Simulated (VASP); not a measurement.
# BaZn (Pm-3m) in VASP: further runs

Runs on BaZn. Level: r2SCAN. Tasks: single point, relaxation of cell and atoms.

Everything below comes from runs of VASP 6.6.1. Logs are shortened: lines on timing, memory, paths and dates and some standing lists are left out, and cuts for length are marked.

**1. The cell of the first run**

It takes space group Pm-3m (No. 221, cubic). Conventional cell: a = 4.097 Å, b = 4.097 Å, c = 4.097 Å, α = 90.00°, β = 90.00°, γ = 90.00°. Ba (site symmetry m-3m) has 8 Zn at 3.55 Å and 6 Ba at 4.10 Å within 4.7 Å. Zn (site symmetry m-3m) has 8 Ba at 3.55 Å and 6 Zn at 4.10 Å within 4.7 Å.

**2. Single point, r2SCAN**

POSCAR reads:

```
BaZn
1.0
    4.0966277274      0.0000000000      0.0000000000
    0.0000000000      4.0966277274      0.0000000000
    0.0000000000      0.0000000000      4.0966277274
Ba Zn
1 1
Direct
    0.0000000000      0.0000000000      0.0000000000
    0.5000000000      0.5000000000      0.5000000000
```

INCAR.step1 reads:

```
SYSTEM = BaZn
ALGO     = Normal         ! electronic algorithm
EDIFF    = 1E-4           ! SCF threshold, eV
ENCUT    = 520            ! plane-wave cutoff, eV
GGA      = PE             ! functional
ISMEAR   = -1             ! smearing method
LASPH    = .True.         ! aspherical terms in the spheres
LCHARG   = .False.        ! write CHGCAR
LREAL    = .False.        ! projectors in reciprocal space
LWAVE    = .True.         ! write WAVECAR
NBANDS   = 18             ! bands
NELM     = 80             ! most SCF steps
PREC     = Accurate       ! precision mode
SIGMA    = 0.02           ! smearing width, eV
```

INCAR.step2 reads:

```
SYSTEM = BaZn
ALGO     = Normal         ! electronic algorithm
EDIFF    = 1E-6           ! SCF threshold, eV
ENCUT    = 520            ! plane-wave cutoff, eV
ISIF     = 2              ! what is computed and relaxed
ISMEAR   = -1             ! smearing method
ISTART   = 1            
LASPH    = .True.         ! aspherical terms in the spheres
LCHARG   = .False.        ! write CHGCAR
LMIXTAU  = .True.       
LREAL    = .False.        ! projectors in reciprocal space
LWAVE    = .False.        ! write WAVECAR
METAGGA  = R2SCAN         ! meta-GGA
NBANDS   = 18             ! bands
NELM     = 80             ! most SCF steps
PREC     = Accurate       ! precision mode
SIGMA    = 0.02           ! smearing width, eV
```

KPOINTS reads:

```
k-points
0
Gamma
  6 6 6
  0 0 0
```

Potentials or basis: VASP PAW PBE potentials, release 64 (Ba_sv, Zn).

Started as:

```
cat potpaw_PBE.64/Ba_sv/POTCAR potpaw_PBE.64/Zn/POTCAR > POTCAR
cp INCAR.step1 INCAR
mpirun -np 1 vasp_std > vasp.out
cp INCAR.step2 INCAR
mpirun -np 1 vasp_std > vasp.out
```

OUTCAR:

```text
SYSTEM = BaZn
   EDIFF = 1E-6
   ENCUT = 520
   ISIF = 2
   ISMEAR = -1
   ISTART = 1
   LASPH = .True.
   LREAL = .False.
   METAGGA = R2SCAN
   NELM = 80
   PREC = Accurate

 ion  position               nearest neighbor table
   1  0.000  0.000  0.000-   2 3.55   2 3.55   2 3.55   2 3.55   2 3.55   2 3.55   2 3.55   2 3.55

   2  0.500  0.500  0.500-   1 3.55   1 3.55   1 3.55   1 3.55   1 3.55   1 3.55   1 3.55   1 3.55

  LATTYP: Found a simple cubic cell.
 ALAT       =     4.0966277274

  Lattice vectors:

 A1 = (   4.0966277274,   0.0000000000,   0.0000000000)
 A2 = (   0.0000000000,   4.0966277274,   0.0000000000)
 A3 = (   0.0000000000,   0.0000000000,   4.0966277274)

Analysis of symmetry for initial positions (statically):
=====================================================================
 Subroutine PRICEL returns:
 Original cell was already a primitive cell.

 Routine SETGRP: Setting up the symmetry group for a
 simple cubic supercell.

 Subroutine GETGRP returns: Found 48 space group operations
 (whereof 48 operations were pure point group operations)
 out of a pool of 48 trial point group operations.

The static configuration has the point symmetry O_h .

Analysis of symmetry for dynamics (positions and initial velocities):
=====================================================================
 Subroutine PRICEL returns:
 Original cell was already a primitive cell.

 Routine SETGRP: Setting up the symmetry group for a
 simple cubic supercell.

 Subroutine GETGRP returns: Found 48 space group operations
 (whereof 48 operations were pure point group operations)
 out of a pool of 48 trial point group operations.

The dynamic configuration has the point symmetry O_h .

 Subroutine INISYM returns: Found 48 space group operations
 (whereof 48 operations are pure point group operations),
 and found     1 'primitive' translations

----------------------------------------------------------------------------------------

                                     Primitive cell

  volume of cell :      68.7511

  direct lattice vectors                    reciprocal lattice vectors
     4.096627727  0.000000000  0.000000000     0.244103215  0.000000000  0.000000000
     0.000000000  4.096627727  0.000000000     0.000000000  0.244103215  0.000000000
     0.000000000  0.000000000  4.096627727     0.000000000  0.000000000  0.244103215

  length of vectors
     4.096627727  4.096627727  4.096627727     0.244103215  0.244103215  0.244103215

  position of ions in fractional coordinates (direct lattice)
     0.000000000  0.000000000  0.000000000
     0.500000000  0.500000000  0.500000000

  ion indices of the primitive-cell ions
   primitive index   ion index
                 1           1
                 2           2

----------------------------------------------------------------------------------------

 KPOINTS: k-points

Automatic generation of k-mesh.
 Grid dimensions read from file:
 generate k-points for:    6    6    6

 Generating k-lattice:

  Cartesian coordinates                     Fractional coordinates (reciprocal lattice)
     0.040683869  0.000000000  0.000000000     0.166666667  0.000000000  0.000000000
     0.000000000  0.040683869  0.000000000     0.000000000  0.166666667  0.000000000
     0.000000000  0.000000000  0.040683869     0.000000000  0.000000000  0.166666667

  Length of vectors
     0.040683869  0.040683869  0.040683869

  Shift w.r.t. Gamma in fractional coordinates (k-lattice)
     0.000000000  0.000000000  0.000000000

 Subroutine IBZKPT returns following result:
 ===========================================

 Found     20 irreducible k-points:

 Following reciprocal coordinates:
            Coordinates               Weight
  0.000000  0.000000  0.000000      1.000000
  0.166667  0.000000  0.000000      6.000000
  0.333333  0.000000  0.000000      6.000000
  0.500000  0.000000  0.000000      3.000000
  0.166667  0.166667  0.000000     12.000000
  0.333333  0.166667  0.000000     24.000000
[... 12 lines left out ...]
  0.500000  0.500000  0.333333      6.000000
  0.500000  0.500000  0.500000      1.000000
   k-points           NKPTS =     20   k-points in BZ     NKDIM =     20   number of bands    NBANDS=     18
   number of dos      NEDOS =    301   number of ions     NIONS =      2
   total plane-waves  NPLWV =  27000
   dimension x,y,z NGX =    30 NGY =   30 NGZ =   30
   dimension x,y,z NGXF=    60 NGYF=   60 NGZF=   60
   ions per type =               1   1
   NGX,Y,Z   is equivalent  to a cutoff of  12.17, 12.17, 12.17 a.u.
   NGXF,Y,Z  is equivalent  to a cutoff of  24.35, 24.35, 24.35 a.u.
 SYSTEM =  BaZn
   PREC   = accura    normal or accurate (medium, high low for compatibility)
   ISTART =      1    job   : 0-new  1-cont  2-samecut
   ICHARG =      0    charge: 1-file 2-atom 10-const
   ISPIN  =      1    spin polarized calculation?
   LNONCOLLINEAR =      F non collinear calculations
   LSORBIT =      F    spin-orbit coupling
   LASPH  =      T    aspherical Exc in radial PAW
   ENCUT  =  520.0 eV  38.22 Ry    6.18 a.u.   7.62  7.62  7.62*2*pi/ulx,y,z
   NELM   =     80;   NELMIN=  2; NELMDL=  0     # of ELM steps
   EDIFF  = 0.1E-05   stopping-criterion for ELM
   LREAL  =      F    real-space projection
   EDIFFG = 0.1E-04   stopping-criterion for IOM
   NSW    =      0    number of steps for IOM
   IBRION =     -1    ionic relax: 0-MD 1-quasi-New 2-CG
   NFREE  =      0    steps in history (QN), initial steepest desc. (CG)
   ISIF   =      2    stress and relaxation
   ISYM   =      2    0-nonsym 1-usesym 2-fastsym
   POTIM  = 0.5000    time-step for ionic-motion
   TEBEG  =    0.0;   TEEND  =   0.0 temperature during run
   PSTRESS=    0.0 pullay stress
   NELECT =      22.0000    total number of electrons
   NUPDOWN=      -1.0000    fix difference up-down
   EMIN   =  10.00;   EMAX   =-10.00  energy-range for DOS
   EFERMI =   0.00;   METHOD = LEGACY
   ISMEAR =    -1;   SIGMA  =   0.02  broadening in eV -4-tet -1-fermi 0-gaus
   EFERMI_NEDOS =   21; number of points for ismear=-14 and -15
   IALGO  =     38    algorithm
   IMIX   =      4    mixing-type and parameters
     AMIX     =   0.40;   BMIX     =  1.00
     AMIX_MAG =   1.60;   BMIX_MAG =  1.00
  volume/ion in A,a.u.               =      34.38       231.98
  Fermi-wavevector in a.u.,A,eV,Ry     =   1.119754  2.116028 17.059647  1.253849
  Thomas-Fermi vector in A             =   2.256395
   LORBIT       =      0    0 simple, 1 ext, 2 COOP (PROOUT), +10 PAW based schemes
   METAGGA = R2SCAN    functional components
   LHFCALC =     F    Hartree Fock is set to
   AEXX    =    0.0000 exact exchange contribution
   IVDW    =     0    specifies the selected vdW correction
   LEPSILON=     F    determine dielectric tensor
   LRPA    =     F    only Hartree local field effects (RPA)
 non-spin polarized calculation
  energy-cutoff  :      520.00
  volume of cell :       68.75
 maximum number of plane-waves:      1865
   NGX = 15   NGY = 15   NGZ = 15

 number of electron      21.9999983 magnetization

 Free energy of the ion-electron system (eV)
  ---------------------------------------------------
  ext. energy  EPLUGINS =         0.00000000
  ---------------------------------------------------
  free energy    TOTEN  =       -35.63411956 eV

  energy without entropy =      -35.63221862  energy(sigma->0) =      -35.63316909

 E-fermi :   2.1269     XC(G=0):  -9.3793

 val. band max:        2.1165440072   @ k =   0.5000   0.5000   0.1667
 cond. band min:       2.2049770361   @ k =   0.5000   0.3333   0.1667
 fundamental gap:      0.0884330289
 Fermi energy:         2.1269388299

 k-point     1 :       0.0000    0.0000    0.0000
  band No.  band energies     occupation
      1     -27.2278      2.00000
      2     -11.7944      2.00000
      3     -11.7944      2.00000
      4     -11.7944      2.00000
      5      -5.1762      2.00000
      6      -5.1762      2.00000
[... 10 lines left out ...]
     17       7.3583      0.00000
     18       7.3583      0.00000

 k-point     2 :       0.1667    0.0000    0.0000
  band No.  band energies     occupation
      1     -27.2170      2.00000
      2     -11.9596      2.00000
      3     -11.7805      2.00000
      4     -11.7805      2.00000
      5      -5.1719      2.00000
      6      -5.1530      2.00000
[... 10 lines left out ...]
     17       8.3353      0.00000
     18       8.3353      0.00000

 k-point     3 :       0.3333    0.0000    0.0000
  band No.  band energies     occupation
      1     -27.1953      2.00000
      2     -12.2664      2.00000
      3     -11.7526      2.00000
      4     -11.7526      2.00000
      5      -5.1633      2.00000
      6      -5.1081      2.00000
[... 10 lines left out ...]
     17       8.9587      0.00000
     18       9.7563      0.00000

 k-point     4 :       0.5000    0.0000    0.0000
  band No.  band energies     occupation
      1     -27.1843      2.00000
      2     -12.4098      2.00000
      3     -11.7385      2.00000
      4     -11.7385      2.00000
      5      -5.1591      2.00000
      6      -5.1051      2.00000
[... 10 lines left out ...]
     17       8.5769      0.00000
     18      10.2168      0.00000

 k-point     5 :       0.1667    0.1667    0.0000
  band No.  band energies     occupation
      1     -27.2064      2.00000
      2     -11.9577      2.00000
      3     -11.9231      2.00000
      4     -11.7664      2.00000
      5      -5.1602      2.00000
      6      -5.1403      2.00000
[... 10 lines left out ...]
     17       7.6412      0.00000
     18       9.2870      0.00000

 k-point     6 :       0.3333    0.1667    0.0000
  band No.  band energies     occupation
      1     -27.1849      2.00000
      2     -12.2394      2.00000
      3     -11.9009      2.00000
      4     -11.7380      2.00000
      5      -5.1522      2.00000
      6      -5.1188      2.00000
[... 223 lines left out ...]
 k-point    17 :       0.3333    0.3333    0.3333
  band No.  band energies     occupation
      1     -27.1336      2.00000
      2     -12.1336      2.00000
      3     -12.1068      2.00000
      4     -12.1068      2.00000
      5      -5.1413      2.00000
      6      -5.1158      2.00000
[... 10 lines left out ...]
     17      10.0153      0.00000
     18      10.0153      0.00000

 k-point    18 :       0.5000    0.3333    0.3333
  band No.  band energies     occupation
      1     -27.1234      2.00000
      2     -12.2421      2.00000
      3     -12.0998      2.00000
      4     -12.0865      2.00000
      5      -5.1375      2.00000
      6      -5.1212      2.00000
[... 10 lines left out ...]
     17       9.2234      0.00000
     18      11.3206      0.00000

 k-point    19 :       0.5000    0.5000    0.3333
  band No.  band energies     occupation
      1     -27.1133      2.00000
      2     -12.2173      2.00000
      3     -12.2173      2.00000
      4     -12.0728      2.00000
      5      -5.1207      2.00000
      6      -5.1169      2.00000
[... 10 lines left out ...]
     17       8.9945      0.00000
     18      10.3499      0.00000

 k-point    20 :       0.5000    0.5000    0.5000
  band No.  band energies     occupation
      1     -27.1033      2.00000
      2     -12.1954      2.00000
      3     -12.1954      2.00000
      4     -12.1954      2.00000
      5      -5.1088      2.00000
      6      -5.1088      2.00000
[... 10 lines left out ...]
     17       9.0416      0.00000
     18       9.0416      0.00000

------------------------ aborting loop because EDIFF is reached ----------------------------------------

  FORCE on cell =-STRESS in cart. coord.  units (eV):
  Direction    XX          YY          ZZ          XY          YZ          ZX
  --------------------------------------------------------------------------------------
  -------------------------------------------------------------------------------------
  Total        0.1403203      0.1403203      0.1403203      0.0000000     -0.0000000     -0.0000000
  in kB        3.2700296      3.2700296      3.2700296      0.0000000     -0.0000000     -0.0000000
  external PRESSURE =       3.2700296 kB  Pullay stress =       0.0000000 kB

 VOLUME and BASIS-vectors are now :
 -----------------------------------------------------------------------------
  energy-cutoff  :      520.00
  volume of cell :       68.75
      direct lattice vectors                 reciprocal lattice vectors
     4.096627727  0.000000000  0.000000000     0.244103215  0.000000000  0.000000000
     0.000000000  4.096627727  0.000000000     0.000000000  0.244103215  0.000000000
     0.000000000  0.000000000  4.096627727     0.000000000  0.000000000  0.244103215

 POSITION                                       TOTAL-FORCE (eV/Angst)
 -----------------------------------------------------------------------------------
      0.00000      0.00000      0.00000         0.000000      0.000000      0.000000
      2.04831      2.04831      2.04831         0.000000      0.000000      0.000000
 -----------------------------------------------------------------------------------
    total drift:                                0.000000      0.000000      0.000000

  FREE ENERGIE OF THE ION-ELECTRON SYSTEM (eV)
  ---------------------------------------------------
  free  energy   TOTEN  =       -35.6341195559 eV

  energy  without entropy=      -35.6322186205  energy(sigma->0) =      -35.63316909
```

Wall time 74 s (1 thread of Intel Xeon Platinum 8259CL at 2.50GHz (Skylake/Cascade Lake), shared host); peak memory 0.18 GiB.

What came out:

* Free energy: -35.6341 eV
* Pressure: 0.3 GPa
* Band gap on the k mesh: zero (bands 11 and 12 overlap by 2.10 eV)

Levels at points of the mesh, in eV from the Fermi level:
```tsv
k point	band 9	band 10	band 11	band 12	band 13	band 14
(0.00, 0.00, 0.00)	-7.23	-5.58	0.75	0.75	3.97	3.97
(0.50, 0.00, 0.00)	-7.21	-3.54	-1.85	1.41	1.81	1.81
(0.50, 0.50, 0.00)	-7.17	-3.92	0.69	0.69	1.30	3.49
(0.50, 0.50, 0.50)	-7.17	-1.94	-1.27	-1.27	-1.27	6.31
```

Caveat: the PAW data sets were made with another functional, which shifts forces and pressure a little; spin-orbit coupling is left out, which moves the levels of the heavy elements.

**3. Relaxation of cell and atoms, r2SCAN**

This run uses another cell than the first one, of 33.92 Å³/atom.

POSCAR reads:

```
BaZn
1.0
    4.0785130000      0.0000000000      0.0000000000
    0.0000000000      4.0785130000      0.0000000000
    0.0000000000      0.0000000000      4.0785130000
Ba Zn
1 1
Direct
    0.0000000000      0.0000000000      0.0000000000
    0.5000000000      0.5000000000      0.5000000000
```

INCAR.step1 reads:

```
SYSTEM = BaZn
PREC = Accurate ; ENCUT = 600
ISMEAR = -1 ; SIGMA = 0.02
LREAL = .FALSE. ; LASPH = .TRUE.
NELM = 60 ; GGA = PE
ALGO = Normal ; EDIFF = 1E-4
LWAVE = .TRUE. ; LCHARG = .FALSE.
```

INCAR.step2 reads:

```
SYSTEM = BaZn
PREC = Accurate ; ENCUT = 600
EDIFF = 1E-6 ; ISMEAR = -1
SIGMA = 0.02 ; LREAL = .FALSE.
LASPH = .TRUE. ; NELM = 60
ALGO = Normal ; ISIF = 3
LWAVE = .FALSE. ; LCHARG = .FALSE.
METAGGA = R2SCAN ; LMIXTAU = .TRUE.
IBRION = 2 ; NSW = 80
EDIFFG = -0.03 ; ISTART = 1
```

KPOINTS reads:

```
regular mesh
0
G
  6 6 6
  0 0 0
```

Potentials or basis: VASP PAW PBE potentials, release 64 (Ba_sv, Zn).

Started as:

```
cat potpaw_PBE.64/Ba_sv/POTCAR potpaw_PBE.64/Zn/POTCAR > POTCAR
cp INCAR.step1 INCAR
mpirun -np 1 vasp_std > vasp.out
cp INCAR.step2 INCAR
mpirun -np 1 vasp_std > vasp.out
```

Wall time 5 min (1 thread of Intel Xeon Platinum 8259CL at 2.50GHz (Skylake/Cascade Lake), shared host); peak memory 0.24 GiB.

Results (log left out):

```yaml
Free_energy: -35.6354 eV
Relaxed_volume: 34.71 Å³/atom
Relaxed_cell: a = 4.110 Å, b = 4.110 Å, c = 4.110 Å, α = 90.00°, β = 90.00°, γ = 90.00°
Space_group_after_relaxing_to_0.1_Å: Pm-3m (No. 221)
Energy_gained_by_relaxing: 1.3 meV/atom
Ionic_steps: 4
Pressure_after_relaxing: 0.0 GPa
Band_gap_on_the_k_mesh: zero (bands 11 and 12 overlap by 2.08 eV)
```

The path:
| step | energy change (eV) | largest force (eV/Å) | pressure (GPa) | volume (Å³) |
| --- | --- | --- | --- | --- |
| 1 | 0.0000 | 0.0000 | 0.57 | 67.84 |
| 2 | -0.0024 | 0.0000 | 0.14 | 69.03 |
| 3 | -0.0022 | 0.0000 | -0.19 | 69.97 |
| 4 | -0.0026 | 0.0000 | -0.01 | 69.42 |

Final structure:
```
Ba Zn
1.0
     4.10992    0.00000    0.00000
     0.00000    4.10992    0.00000
     0.00000    0.00000    4.10992
Ba Zn
1 1
Direct
  0.00000 0.00000 0.00000
  0.50000 0.50000 0.50000
```

Levels at points of the mesh, in eV from the Fermi level:
| k point | band 9 | band 10 | band 11 | band 12 | band 13 | band 14 |
| --- | --- | --- | --- | --- | --- | --- |
| (0.00, 0.00, 0.00) | -7.23 | -5.56 | 0.75 | 0.75 | 3.94 | 3.94 |
| (0.50, 0.00, 0.00) | -7.21 | -3.55 | -1.85 | 1.42 | 1.80 | 1.80 |
| (0.50, 0.50, 0.00) | -7.17 | -3.90 | 0.67 | 0.67 | 1.29 | 3.47 |
| (0.50, 0.50, 0.50) | -7.17 | -1.95 | -1.25 | -1.25 | -1.25 | 6.24 |

Caveat: the PAW data sets were made with another functional, which shifts forces and pressure a little; spin-orbit coupling is left out, which moves the levels of the heavy elements.

The gap in the log of VASP goes by the Fermi energy; the results here count the filled bands.